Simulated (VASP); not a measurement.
# Re2C (P6_3/mmc) in VASP: further runs

The runs below take Re2C through single point, with r2SCAN.

Everything below comes from runs of VASP 6.6.1. Logs are shortened: lines on timing, memory, paths and dates and some standing lists are left out, and cuts for length are marked.

**1. The cell of the first run**

Symmetry: P6_3/mmc, No. 194, hexagonal system. Conventional cell: a = 2.815 Å, b = 2.815 Å, c = 9.763 Å, α = 90.00°, β = 90.00°, γ = 120.00°. Re (site symmetry 3m) has 3 C at 2.14 Å and 10 Re at 2.66 to 2.82 Å within 2.9 Å. Within 2.9 Å of C (site symmetry -6m2) lie 6 Re at 2.14 Å and 6 C at 2.82 Å.

**2. Single point, r2SCAN (11.17 Å³/atom)**

The input, POSCAR:

```
Re2C
1.0
    2.8150892724      0.0000000000      0.0000000000
   -1.4075446362      2.4379388238      0.0000000000
    0.0000000000      0.0000000000      9.7627615389
Re C
4 2
Direct
    0.3333333333      0.6666666667      0.6081549537
    0.6666666667      0.3333333333      0.1081549537
    0.6666666667      0.3333333333      0.3918450463
    0.3333333333      0.6666666667      0.8918450463
    0.3333333333      0.6666666667      0.2500000000
    0.6666666667      0.3333333333      0.7500000000
```

The input, INCAR.step1:

```
PREC = Accurate
ENCUT = 520
ISMEAR = 0
SIGMA = 0.1
LREAL = F
LASPH = T
NELM = 100
NBANDS = 27
GGA = PE
ALGO = Normal
EDIFF = 1E-4
LWAVE = T
LCHARG = F
```

The input, INCAR.step2:

```
PREC = Accurate
ENCUT = 520
EDIFF = 1E-6
ISMEAR = 0
SIGMA = 0.1
LREAL = F
LASPH = T
NELM = 100
ALGO = Normal
ISIF = 2
LWAVE = F
LCHARG = F
METAGGA = R2SCAN
LMIXTAU = T
NBANDS = 27
ISTART = 1
```

The input, KPOINTS:

```
regular mesh
0
Gamma
  15 15 4
```

Potentials or basis: VASP PAW PBE potentials, release 64 (Re, C).

Started as:

```bash
> cat potpaw_PBE.64/Re/POTCAR potpaw_PBE.64/C/POTCAR > POTCAR
> cp INCAR.step1 INCAR
> mpirun -np 1 vasp_std > vasp.out
> cp INCAR.step2 INCAR
> mpirun -np 1 vasp_std > vasp.out
```

OUTCAR:

```text
PREC = Accurate
   ENCUT = 520
   EDIFF = 1E-6
   ISMEAR = 0
   LREAL = F
   LASPH = T
   NELM = 100
   ISIF = 2
   METAGGA = R2SCAN
   ISTART = 1

 ion  position               nearest neighbor table
   1  0.333  0.667  0.608-   6 2.14   6 2.14   6 2.14   3 2.66   3 2.66   3 2.66   4 2.77
   2  0.667  0.333  0.108-   5 2.14   5 2.14   5 2.14   4 2.66   4 2.66   4 2.66   3 2.77
   3  0.667  0.333  0.392-   5 2.14   5 2.14   5 2.14   1 2.66   1 2.66   1 2.66   2 2.77
   4  0.333  0.667  0.892-   6 2.14   6 2.14   6 2.14   2 2.66   2 2.66   2 2.66   1 2.77
   5  0.333  0.667  0.250-   2 2.14   3 2.14   2 2.14   3 2.14   2 2.14   3 2.14
   6  0.667  0.333  0.750-   1 2.14   4 2.14   1 2.14   4 2.14   1 2.14   4 2.14

  LATTYP: Found a hexagonal cell.
 ALAT       =     2.8150892724
 C/A-ratio  =     3.4680113468

  Lattice vectors:

 A1 = (   2.8150892724,   0.0000000000,   0.0000000000)
 A2 = (  -1.4075446362,   2.4379388238,   0.0000000000)
 A3 = (   0.0000000000,   0.0000000000,   9.7627615389)

Analysis of symmetry for initial positions (statically):
=====================================================================
 Subroutine PRICEL returns:
 Original cell was already a primitive cell.

 Routine SETGRP: Setting up the symmetry group for a
 hexagonal supercell.

 Subroutine GETGRP returns: Found 24 space group operations
 (whereof 12 operations were pure point group operations)
 out of a pool of 24 trial point group operations.

The static configuration has the point symmetry D_3d.
 The point group associated with its full space group is D_6h.

Analysis of symmetry for dynamics (positions and initial velocities):
=====================================================================
 Subroutine PRICEL returns:
 Original cell was already a primitive cell.

 Routine SETGRP: Setting up the symmetry group for a
 hexagonal supercell.

 Subroutine GETGRP returns: Found 24 space group operations
 (whereof 12 operations were pure point group operations)
 out of a pool of 24 trial point group operations.

The dynamic configuration has the point symmetry D_3d.
 The point group associated with its full space group is D_6h.

 Subroutine INISYM returns: Found 24 space group operations
 (whereof 12 operations are pure point group operations),
 and found     1 'primitive' translations

----------------------------------------------------------------------------------------

                                     Primitive cell

  volume of cell :      67.0020

  direct lattice vectors                    reciprocal lattice vectors
     2.815089272  0.000000000  0.000000000     0.355228521  0.205091282  0.000000000
    -1.407544636  2.437938824  0.000000000     0.000000000  0.410182565  0.000000000
     0.000000000  0.000000000  9.762761539     0.000000000  0.000000000  0.102430034

  length of vectors
     2.815089272  2.815089272  9.762761539     0.410182565  0.410182565  0.102430034

  position of ions in fractional coordinates (direct lattice)
     0.333333333  0.666666667  0.608154954
     0.666666667  0.333333333  0.108154954
     0.666666667  0.333333333  0.391845046
     0.333333333  0.666666667  0.891845046
     0.333333333  0.666666667  0.250000000
     0.666666667  0.333333333  0.750000000

  ion indices of the primitive-cell ions
   primitive index   ion index
                 1           1
                 2           2
                 3           3
                 4           4
                 5           5
                 6           6

----------------------------------------------------------------------------------------

 KPOINTS: regular mesh

Automatic generation of k-mesh.
 Grid dimensions read from file:
 generate k-points for:   15   15    4

 Generating k-lattice:

  Cartesian coordinates                     Fractional coordinates (reciprocal lattice)
     0.023681901  0.013672752  0.000000000     0.066666667 -0.000000000  0.000000000
     0.000000000  0.027345504  0.000000000     0.000000000  0.066666667  0.000000000
     0.000000000  0.000000000  0.025607509     0.000000000  0.000000000  0.250000000

  Length of vectors
     0.027345504  0.027345504  0.025607509

  Shift w.r.t. Gamma in fractional coordinates (k-lattice)
     0.000000000  0.000000000  0.000000000

 Subroutine IBZKPT returns following result:
 ===========================================

 Found     81 irreducible k-points:

 Following reciprocal coordinates:
            Coordinates               Weight
  0.000000  0.000000  0.000000      1.000000
  0.066667  0.000000  0.000000      6.000000
  0.133333 -0.000000  0.000000      6.000000
  0.200000  0.000000  0.000000      6.000000
  0.266667 -0.000000  0.000000      6.000000
  0.333333  0.000000  0.000000      6.000000
[... 16 lines left out ...]
  0.333333  0.200000  0.000000     12.000000
  0.400000  0.200000  0.000000      6.000000
 [... further k-points ...]
   k-points           NKPTS =     81   k-points in BZ     NKDIM =     81   number of bands    NBANDS=     27
   number of dos      NEDOS =    301   number of ions     NIONS =      6
   total plane-waves  NPLWV =  46080
   dimension x,y,z NGX =    24 NGY =   24 NGZ =   80
   dimension x,y,z NGXF=    48 NGYF=   48 NGZF=  160
   ions per type =               4   2
   NGX,Y,Z   is equivalent  to a cutoff of  14.17, 14.17, 13.62 a.u.
   NGXF,Y,Z  is equivalent  to a cutoff of  28.35, 28.35, 27.25 a.u.
 SYSTEM =  unknown system
   PREC   = accura    normal or accurate (medium, high low for compatibility)
   ISTART =      1    job   : 0-new  1-cont  2-samecut
   ICHARG =      0    charge: 1-file 2-atom 10-const
   ISPIN  =      1    spin polarized calculation?
   LNONCOLLINEAR =      F non collinear calculations
   LSORBIT =      F    spin-orbit coupling
   LASPH  =      T    aspherical Exc in radial PAW
   ENCUT  =  520.0 eV  38.22 Ry    6.18 a.u.   5.23  5.23 18.15*2*pi/ulx,y,z
   NELM   =    100;   NELMIN=  2; NELMDL=  0     # of ELM steps
   EDIFF  = 0.1E-05   stopping-criterion for ELM
   LREAL  =      F    real-space projection
   EDIFFG = 0.1E-04   stopping-criterion for IOM
   NSW    =      0    number of steps for IOM
   IBRION =     -1    ionic relax: 0-MD 1-quasi-New 2-CG
   NFREE  =      0    steps in history (QN), initial steepest desc. (CG)
   ISIF   =      2    stress and relaxation
   ISYM   =      2    0-nonsym 1-usesym 2-fastsym
   POTIM  = 0.5000    time-step for ionic-motion
   TEBEG  =    0.0;   TEEND  =   0.0 temperature during run
   PSTRESS=    0.0 pullay stress
   NELECT =      36.0000    total number of electrons
   NUPDOWN=      -1.0000    fix difference up-down
   EMIN   =  10.00;   EMAX   =-10.00  energy-range for DOS
   EFERMI =   0.00;   METHOD = LEGACY
   ISMEAR =     0;   SIGMA  =   0.10  broadening in eV -4-tet -1-fermi 0-gaus
   EFERMI_NEDOS =   21; number of points for ismear=-14 and -15
   IALGO  =     38    algorithm
   IMIX   =      4    mixing-type and parameters
     AMIX     =   0.40;   BMIX     =  1.00
     AMIX_MAG =   1.60;   BMIX_MAG =  1.00
  volume/ion in A,a.u.               =      11.17        75.36
  Fermi-wavevector in a.u.,A,eV,Ry     =   1.330903  2.515042 24.100042  1.771303
  Thomas-Fermi vector in A             =   2.459955
   LORBIT       =      0    0 simple, 1 ext, 2 COOP (PROOUT), +10 PAW based schemes
   METAGGA = R2SCAN    functional components
   LHFCALC =     F    Hartree Fock is set to
   AEXX    =    0.0000 exact exchange contribution
   IVDW    =     0    specifies the selected vdW correction
   LEPSILON=     F    determine dielectric tensor
   LRPA    =     F    only Hartree local field effects (RPA)
 non-spin polarized calculation
 Gauss-broadening in eV      SIGMA  =   0.10
  energy-cutoff  :      520.00
  volume of cell :       67.00
 maximum number of plane-waves:      1822
 NGX is ok and might be reduce to    24
   NGX = 11   NGY = 11   NGZ = 37

 number of electron      36.0000000 magnetization

 Free energy of the ion-electron system (eV)
  ---------------------------------------------------
  ext. energy  EPLUGINS =         0.00000000
  ---------------------------------------------------
  free energy    TOTEN  =      -229.91918728 eV

  energy without entropy =     -229.91430676  energy(sigma->0) =     -229.91674702

 E-fermi :   9.0852     XC(G=0): -15.1573

 val. band max:        9.0467079778   @ k =   0.2000   0.0000   0.2500
 cond. band min:       9.1105000546   @ k =   0.2000   0.0667   0.5000
 fundamental gap:      0.0637920767
 Fermi energy:         9.0852322840

 k-point     1 :       0.0000    0.0000    0.0000
  band No.  band energies     occupation
      1      -6.4968      2.00000
      2      -5.7825      2.00000
      3      -1.2404      2.00000
      4       0.1044      2.00000
      5       2.6091      2.00000
      6       3.2211      2.00000
[... 19 lines left out ...]
     26      11.8979      0.00000
     27      13.7060      0.00000

 k-point     2 :       0.0667    0.0000    0.0000
  band No.  band energies     occupation
      1      -6.3873      2.00000
      2      -5.7113      2.00000
      3      -1.0586      2.00000
      4       0.2578      2.00000
      5       2.7066      2.00000
      6       3.1153      2.00000
[... 19 lines left out ...]
     26      12.3661      0.00000
     27      13.6667      0.00000

 k-point     3 :       0.1333   -0.0000    0.0000
  band No.  band energies     occupation
      1      -6.0759      2.00000
      2      -5.5102      2.00000
      3      -0.5399      2.00000
      4       0.6761      2.00000
      5       2.6149      2.00000
      6       3.0166      2.00000
[... 19 lines left out ...]
     26      13.4852      0.00000
     27      13.6168      0.00000

 k-point     4 :       0.2000    0.0000    0.0000
  band No.  band energies     occupation
      1      -5.6123      2.00000
      2      -5.2131      2.00000
      3       0.2221      2.00000
      4       1.2090      2.00000
      5       1.9066      2.00000
      6       3.3181      2.00000
[... 19 lines left out ...]
     26      13.7514      0.00000
     27      14.4751      0.00000

 k-point     5 :       0.2667   -0.0000    0.0000
  band No.  band energies     occupation
      1      -5.0736      2.00000
      2      -4.8636      2.00000
      3       1.0209      2.00000
      4       1.1711      2.00000
      5       1.5607      2.00000
      6       2.8008      2.00000
[... 19 lines left out ...]
     26      14.0205      0.00000
     27      14.3777      0.00000

 k-point     6 :       0.3333    0.0000    0.0000
  band No.  band energies     occupation
      1      -4.5825      2.00000
      2      -4.4800      2.00000
      3       0.5384      2.00000
      4       1.4284      2.00000
      5       1.6534      2.00000
      6       2.0397      2.00000
[... 444 lines left out ...]
      1      -4.4070      2.00000
      2      -4.3853      2.00000
      3       1.3352      2.00000
      4       1.9657      2.00000
      5       2.1240      2.00000
      6       2.3078      2.00000
[... 19 lines left out ...]
     26      13.9039      0.00000
     27      14.2440      0.00000

 k-point    22 :       0.2667    0.2000    0.0000
  band No.  band energies     occupation
      1      -4.0733      2.00000
      2      -3.9984      2.00000
      3       1.1048      2.00000
      4       1.6124      2.00000
      5       2.0528      2.00000
      6       2.2898      2.00000
[... 19 lines left out ...]
     26      14.0580      0.00000
     27      14.2156      0.00000

 k-point    23 :       0.3333    0.2000    0.0000
  band No.  band energies     occupation
      1      -3.8421      2.00000
      2      -3.7069      2.00000
      3       0.7877      2.00000
      4       1.2138      2.00000
      5       2.1280      2.00000
      6       2.3268      2.00000
[... 19 lines left out ...]
     26      13.8758      0.00000
     27      14.7606      0.00000

 k-point    24 :       0.4000    0.2000    0.0000
  band No.  band energies     occupation
      1      -3.7560      2.00000
      2      -3.5983      2.00000
      3       0.6613      2.00000
      4       1.0550      2.00000
      5       2.0570      2.00000
      6       2.5959      2.00000
[... 19 lines left out ...]
     26      14.1878      0.00000
     27      15.1003      0.00000

 [... further k-points ...]
[... 5 lines left out ...]
  --------------------------------------------------------------------------------------
  -------------------------------------------------------------------------------------
  Total        6.6968140      6.6968140      6.8836639     -0.0000000     -0.0000000     -0.0000000
  in kB      160.1368058    160.1368058    164.6048342     -0.0000000     -0.0000000     -0.0000000
  external PRESSURE =     161.6261486 kB  Pullay stress =       0.0000000 kB

 VOLUME and BASIS-vectors are now :
 -----------------------------------------------------------------------------
  energy-cutoff  :      520.00
  volume of cell :       67.00
      direct lattice vectors                 reciprocal lattice vectors
     2.815089272  0.000000000  0.000000000     0.355228521  0.205091282  0.000000000
    -1.407544636  2.437938824  0.000000000     0.000000000  0.410182565  0.000000000
     0.000000000  0.000000000  9.762761539     0.000000000  0.000000000  0.102430034

 POSITION                                       TOTAL-FORCE (eV/Angst)
 -----------------------------------------------------------------------------------
     -0.00000      1.62529      5.93727         0.000000      0.000000     -0.208769
      1.40754      0.81265      1.05589        -0.000000     -0.000000     -0.208769
      1.40754      0.81265      3.82549        -0.000000     -0.000000      0.208769
     -0.00000      1.62529      8.70687        -0.000000      0.000000      0.208769
     -0.00000      1.62529      2.44069         0.000000      0.000000     -0.000000
      1.40754      0.81265      7.32207         0.000000     -0.000000     -0.000000
 -----------------------------------------------------------------------------------
    total drift:                               -0.000000      0.000000     -0.000000

  FREE ENERGIE OF THE ION-ELECTRON SYSTEM (eV)
  ---------------------------------------------------
  free  energy   TOTEN  =      -229.9191872796 eV

  energy  without entropy=     -229.9143067581  energy(sigma->0) =     -229.91674702
```

It took 6.7 min on 1 thread of Intel Xeon Platinum 8488C (Sapphire Rapids), shared host; peak memory 0.29 GiB.

Results:

```
Free energy            : -229.9192 eV
Pressure               : 16.2 GPa
Largest force          : 0.209 eV/Å
Band gap on the k mesh : zero (bands 18 and 19 overlap by 3.50 eV)
```

Forces in eV/Å, atoms in the order of the input:
```
Re   0.000  0.000 -0.209
Re   0.000  0.000 -0.209
Re   0.000  0.000  0.209
Re   0.000  0.000  0.209
C    0.000  0.000  0.000
C    0.000  0.000  0.000
```

Caveat: the cell stands under pressure; the PAW data sets were made with another functional, which shifts forces and pressure a little; spin-orbit coupling is left out, which moves the levels of the heavy elements.

**3. Single point, r2SCAN (11.86 Å³/atom)**

This run uses another cell than the first one, of 11.86 Å³/atom.

The input, POSCAR:

```
Re2C
1.0
    2.8774253878      0.0000000000      0.0000000000
   -1.4387126939      2.4919234833      0.0000000000
    0.0000000000      0.0000000000      9.9223461424
Re C
4 2
Direct
    0.3333333333      0.6666666667      0.6083882580
    0.6666666667      0.3333333333      0.1083882580
    0.6666666667      0.3333333333      0.3916117420
    0.3333333333      0.6666666667      0.8916117420
    0.3333333333      0.6666666667      0.2500000000
    0.6666666667      0.3333333333      0.7500000000
```

The input, INCAR.step1:

```
  ALGO = Normal
  EDIFF = 1E-4
  ENCUT = 520
  GGA = PE
  ISMEAR = 0
  LASPH = T
  LCHARG = F
  LREAL = F
  LWAVE = T
  NBANDS = 27
  NELM = 80
  PREC = Accurate
  SIGMA = 0.1
```

The input, INCAR.step2:

```
  ALGO = Normal
  EDIFF = 1E-6
  ENCUT = 520
  ISIF = 2
  ISMEAR = 0
  ISTART = 1
  LASPH = T
  LCHARG = F
  LMIXTAU = T
  LREAL = F
  LWAVE = F
  METAGGA = R2SCAN
  NBANDS = 27
  NELM = 80
  PREC = Accurate
  SIGMA = 0.1
```

The input, KPOINTS:

```
k-points
0
Gamma
  15 15 4
```

Potentials or basis: VASP PAW PBE potentials, release 64 (Re, C).

Started as:

```bash
> cat potpaw_PBE.64/Re/POTCAR potpaw_PBE.64/C/POTCAR > POTCAR
> cp INCAR.step1 INCAR
> mpirun -np 1 vasp_std > vasp.out
> cp INCAR.step2 INCAR
> mpirun -np 1 vasp_std > vasp.out
```

It took 8.2 min on 1 thread of Intel Xeon Platinum 8488C (Sapphire Rapids), shared host; peak memory 0.29 GiB.

Results (log left out):

* Free energy: -229.9800 eV
* Pressure: -10.1 GPa
* Largest force: 0.153 eV/Å
* Band gap on the k mesh: zero (bands 18 and 19 overlap by 3.18 eV)

Forces on the atoms (eV/Å):
```
Re   0.000  0.000 -0.153
Re   0.000  0.000 -0.153
Re   0.000  0.000  0.153
Re   0.000  0.000  0.153
C    0.000  0.000  0.000
C    0.000  0.000  0.000
```

Stress tensor (GPa, compression positive):
```
-10.21   0.00   0.00
  0.00 -10.21   0.00
  0.00   0.00  -9.87
```

Levels at points of the mesh, in eV from the Fermi level:
| k point | band 16 | band 17 | band 18 | band 19 | band 20 | band 21 |
| --- | --- | --- | --- | --- | --- | --- |
| (0.00, 0.00, 0.00) | -1.87 | -1.87 | -1.86 | 0.40 | 0.40 | 0.50 |
| (0.00, 0.00, 0.50) | -2.10 | -1.07 | -1.07 | -1.07 | -1.07 | 1.13 |

Caveat: the cell stands under tension; the PAW data sets were made with another functional, which shifts forces and pressure a little; spin-orbit coupling is left out, which moves the levels of the heavy elements.
